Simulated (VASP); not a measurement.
# Mg3Zn (P6_3/mmc) in VASP: single point with PBEsol

Aim: the single point of Mg3Zn with PBEsol.

Everything below comes from runs of VASP 6.6.1. Logs are shortened: lines on timing, memory, paths and dates and some standing lists are left out, and cuts for length are marked.

**1. The cell of the first run**

The structure is hexagonal, space group P6_3/mmc (No. 194). The conventional cell has a = 6.139 Å, b = 6.139 Å, c = 4.787 Å, α = 90.00°, β = 90.00°, γ = 120.00°. Mg (site symmetry mm2) has 4 Zn at 2.95 to 3.07 Å and 8 Mg at 2.99 to 3.15 Å within 3.9 Å. Within 3.9 Å of Zn (site symmetry -6m2) lie 12 Mg at 2.95 to 3.07 Å.

**2. Single point, PBEsol**

The input, INCAR:

```
  ALGO = Normal
  EDIFF = 1E-6
  ENCUT = 600
  GGA = PS
  GGA_COMPAT = F
  ISIF = 2
  ISMEAR = -1
  LASPH = T
  LCHARG = T
  LELF = T
  LREAL = F
  LVHAR = T
  LWAVE = F
  NBANDS = 28
  NELM = 120
  PREC = Accurate
  SIGMA = 0.15
```

The input, KPOINTS:

```
k-points
0
Gamma
  5 5 5
```

The input, POSCAR:

```
Mg3Zn
1.0
    6.1386680000      0.0000000000      0.0000000000
   -3.0693340000      5.3162424334      0.0000000000
    0.0000000000      0.0000000000      4.7874900000
Mg Zn
6 2
Direct
    0.8290660000      0.1709340000      0.2500000000
    0.1709340000      0.3418680000      0.7500000000
    0.1709340000      0.8290660000      0.7500000000
    0.3418680000      0.1709340000      0.2500000000
    0.6581320000      0.8290660000      0.7500000000
    0.8290660000      0.6581320000      0.2500000000
    0.3333333333      0.6666666667      0.2500000000
    0.6666666667      0.3333333333      0.7500000000
```

Potentials or basis: VASP PAW PBE potentials, release 64 (Mg, Zn).

Run with:

```console
cat potpaw_PBE.64/Mg/POTCAR potpaw_PBE.64/Zn/POTCAR > POTCAR
mpirun -np 1 vasp_std > vasp.out
```

OUTCAR:

```text
EDIFF = 1E-6
   ENCUT = 600
   GGA = PS
   ISIF = 2
   ISMEAR = -1
   LASPH = T
   LREAL = F
   NELM = 120
   PREC = Accurate

 ion  position               nearest neighbor table
   1  0.829  0.171  0.250-   8 2.95   8 2.95   4 2.99   6 2.99   2 3.01   2 3.01   5 3.01   5 3.01
                             7 3.07   7 3.07   4 3.15   6 3.15
   2  0.171  0.342  0.750-   7 2.95   7 2.95   3 2.99   5 2.99   4 3.01   4 3.01   1 3.01   1 3.01
                             8 3.07   8 3.07   3 3.15   5 3.15
   3  0.171  0.829  0.750-   7 2.95   7 2.95   5 2.99   2 2.99   6 3.01   6 3.01   4 3.01   4 3.01
                             8 3.07   8 3.07   5 3.15   2 3.15
   4  0.342  0.171  0.250-   8 2.95   8 2.95   1 2.99   6 2.99   2 3.01   2 3.01   3 3.01   3 3.01
                             7 3.07   7 3.07   1 3.15   6 3.15
   5  0.658  0.829  0.750-   7 2.95   7 2.95   3 2.99   2 2.99   6 3.01   6 3.01   1 3.01   1 3.01
                             8 3.07   8 3.07   3 3.15   2 3.15
   6  0.829  0.658  0.250-   8 2.95   8 2.95   1 2.99   4 2.99   5 3.01   5 3.01   3 3.01   3 3.01
                             7 3.07   7 3.07   1 3.15   4 3.15
   7  0.333  0.667  0.250-   3 2.95   3 2.95   5 2.95   5 2.95   2 2.95   2 2.95   6 3.07   4 3.07
                             1 3.07   1 3.07   6 3.07   4 3.07
   8  0.667  0.333  0.750-   1 2.95   1 2.95   4 2.95   4 2.95   6 2.95   6 2.95   2 3.07   5 3.07
                             3 3.07   3 3.07   2 3.07   5 3.07

  LATTYP: Found a hexagonal cell.
 ALAT       =     6.1386680000
 C/A-ratio  =     0.7798906864

  Lattice vectors:

 A1 = (   6.1386680000,   0.0000000000,   0.0000000000)
 A2 = (  -3.0693340000,   5.3162424334,   0.0000000000)
 A3 = (   0.0000000000,   0.0000000000,   4.7874900000)

Analysis of symmetry for initial positions (statically):
=====================================================================
 Subroutine PRICEL returns:
 Original cell was already a primitive cell.

 Routine SETGRP: Setting up the symmetry group for a
 hexagonal supercell.

 Subroutine GETGRP returns: Found 24 space group operations
 (whereof 12 operations were pure point group operations)
 out of a pool of 24 trial point group operations.

The static configuration has the point symmetry D_3d.
 The point group associated with its full space group is D_6h.

Analysis of symmetry for dynamics (positions and initial velocities):
=====================================================================
 Subroutine PRICEL returns:
 Original cell was already a primitive cell.

 Routine SETGRP: Setting up the symmetry group for a
 hexagonal supercell.

 Subroutine GETGRP returns: Found 24 space group operations
 (whereof 12 operations were pure point group operations)
[... 114 lines left out ...]
   TEBEG  =    0.0;   TEEND  =   0.0 temperature during run
   PSTRESS=    0.0 pullay stress
   NELECT =      36.0000    total number of electrons
   NUPDOWN=      -1.0000    fix difference up-down
   EMIN   =  10.00;   EMAX   =-10.00  energy-range for DOS
   EFERMI =   0.00;   METHOD = LEGACY
   ISMEAR =    -1;   SIGMA  =   0.15  broadening in eV -4-tet -1-fermi 0-gaus
   EFERMI_NEDOS =   21; number of points for ismear=-14 and -15
   IALGO  =     38    algorithm
   IMIX   =      4    mixing-type and parameters
     AMIX     =   0.40;   BMIX     =  1.00
     AMIX_MAG =   1.60;   BMIX_MAG =  1.00
  volume/ion in A,a.u.               =      19.53       131.79
  Fermi-wavevector in a.u.,A,eV,Ry     =   1.003645  1.896614 13.705189  1.007303
  Thomas-Fermi vector in A             =   2.136210
   LORBIT       =      0    0 simple, 1 ext, 2 COOP (PROOUT), +10 PAW based schemes
   GGA     = PS    functional components
   LHFCALC =     F    Hartree Fock is set to
   AEXX    =    0.0000 exact exchange contribution
   IVDW    =     0    specifies the selected vdW correction
   LEPSILON=     F    determine dielectric tensor
   LRPA    =     F    only Hartree local field effects (RPA)
 non-spin polarized calculation
  energy-cutoff  :      600.00
  volume of cell :      156.24
 maximum number of plane-waves:      5263
 NGX is ok and might be reduce to    50
   NGX = 25   NGY = 25   NGZ = 19

 number of electron      36.0000000 magnetization

 Free energy of the ion-electron system (eV)
  ---------------------------------------------------
  ext. energy  EPLUGINS =         0.00000000
  ---------------------------------------------------
  free energy    TOTEN  =       -13.79899405 eV

  energy without entropy =      -13.57104063  energy(sigma->0) =      -13.68501734

 E-fermi :   3.0428     XC(G=0):  -9.3943

 val. band max:        3.0258636781   @ k =   0.4000   0.0000   0.2000
 cond. band min:       3.1297360701   @ k =   0.4000   0.0000   0.0000
 fundamental gap:      0.1038723920
 Fermi energy:         3.0427734605

 k-point     1 :       0.0000    0.0000    0.0000
  band No.  band energies     occupation
      1      -4.9968      2.00000
      2      -4.3157      2.00000
      3      -4.2386      2.00000
      4      -4.2386      2.00000
      5      -4.2346      2.00000
      6      -4.2346      2.00000
[... 454 lines left out ...]
     27       8.2480      0.00000
     28       8.3171      0.00000

------------------------ aborting loop because EDIFF is reached ----------------------------------------

  FORCE on cell =-STRESS in cart. coord.  units (eV):
  Direction    XX          YY          ZZ          XY          YZ          ZX
  --------------------------------------------------------------------------------------
  -------------------------------------------------------------------------------------
  Total       -0.6261637     -0.6261637      1.6557251      0.0000000      0.0000000      0.0000000
  in kB       -6.4211330     -6.4211330     16.9789957      0.0000000      0.0000000      0.0000000
  external PRESSURE =       1.3789099 kB  Pullay stress =       0.0000000 kB

 VOLUME and BASIS-vectors are now :
 -----------------------------------------------------------------------------
  energy-cutoff  :      600.00
  volume of cell :      156.24
      direct lattice vectors                 reciprocal lattice vectors
     6.138668000  0.000000000  0.000000000     0.162901789  0.094051392  0.000000000
    -3.069334000  5.316242433  0.000000000     0.000000000  0.188102784  0.000000000
     0.000000000  0.000000000  4.787490000     0.000000000  0.000000000  0.208877721

 POSITION                                       TOTAL-FORCE (eV/Angst)
 -----------------------------------------------------------------------------------
      4.56471      0.90873      1.19687        -0.037453      0.021624      0.000000
      0.00000      1.81745      3.59062         0.000000      0.043247      0.000000
     -1.49537      4.40752      3.59062         0.037453     -0.021624     -0.000000
      1.57396      0.90873      1.19687         0.037453      0.021624      0.000000
      1.49537      4.40752      3.59062        -0.037453     -0.021624      0.000000
      3.06933      3.49879      1.19687        -0.000000     -0.043247      0.000000
     -0.00000      3.54416      1.19687        -0.000000      0.000000     -0.000000
      3.06933      1.77208      3.59062        -0.000000      0.000000     -0.000000
 -----------------------------------------------------------------------------------
    total drift:                               -0.000000      0.000000     -0.000000

  FREE ENERGIE OF THE ION-ELECTRON SYSTEM (eV)
  ---------------------------------------------------
  free  energy   TOTEN  =       -13.7989940528 eV

  energy  without entropy=      -13.5710406323  energy(sigma->0) =      -13.68501734
```

OSZICAR:

```text
N       E                     dE             d eps       ncg     rms          rms(c)
DAV:   1     0.153093656183E+03    0.15309E+03   -0.15806E+04   840   0.135E+03
DAV:   2    -0.629011267197E+01   -0.15938E+03   -0.15343E+03   868   0.267E+02
DAV:   3    -0.141072067549E+02   -0.78171E+01   -0.76917E+01   980   0.608E+01
DAV:   4    -0.142220175169E+02   -0.11481E+00   -0.11458E+00   984   0.687E+00
DAV:   5    -0.142235757522E+02   -0.15582E-02   -0.15582E-02   960   0.783E-01    0.396E+00
DAV:   6    -0.138678893512E+02    0.35569E+00   -0.23151E+00  1060   0.241E+01    0.249E+00
DAV:   7    -0.138232187483E+02    0.44671E-01   -0.16244E-01  1052   0.518E+00    0.118E+00
DAV:   8    -0.138000188495E+02    0.23200E-01   -0.18213E-02   964   0.701E-01    0.148E-01
DAV:   9    -0.137990319781E+02    0.98687E-03   -0.35556E-03  1052   0.761E-01    0.520E-02
DAV:  10    -0.137989973832E+02    0.34595E-04   -0.22740E-04   980   0.112E-01    0.207E-02
DAV:  11    -0.137989941283E+02    0.32549E-05   -0.18875E-05  1004   0.419E-02    0.272E-03
DAV:  12    -0.137989940528E+02    0.75556E-07   -0.89583E-07   608   0.112E-02
   1 F= -.13798994E+02 E0= -.13685017E+02  d E =-.227953E+00
```

Run time: 64 s. Hardware: 1 thread of AMD EPYC 7R13 (Zen 3), shared host; peak memory 0.3 GiB.

What came out:

| Quantity | Value |
| --- | --- |
| Free energy | -13.7990 eV |
| Pressure | 0.1 GPa |
| Largest force | 0.043 eV/Å |
| Band gap on the k mesh | zero (bands 18 and 19 overlap by 1.93 eV) |

Forces in eV/Å, atoms in the order of the input:
```
Mg  -0.037  0.022  0.000
Mg   0.000  0.043  0.000
Mg   0.037 -0.022  0.000
Mg   0.037  0.022  0.000
Mg  -0.037 -0.022  0.000
Mg   0.000 -0.043  0.000
Zn   0.000  0.000  0.000
Zn   0.000  0.000  0.000
```

Stress tensor (GPa, compression positive):
```
-0.64  0.00  0.00
 0.00 -0.64  0.00
 0.00  0.00  1.70
```

Levels at points of the mesh, in eV from the Fermi level:
```tsv
k point	band 14	band 15	band 16	band 17	band 18	band 19	band 20	band 21	band 22	band 23
(0.00, 0.00, 0.00)	-2.60	-2.60	-2.18	-2.18	-1.80	-0.64	2.30	3.09	3.40	3.40
```

Caveat: the PAW data sets were made with another functional, which shifts forces and pressure a little.
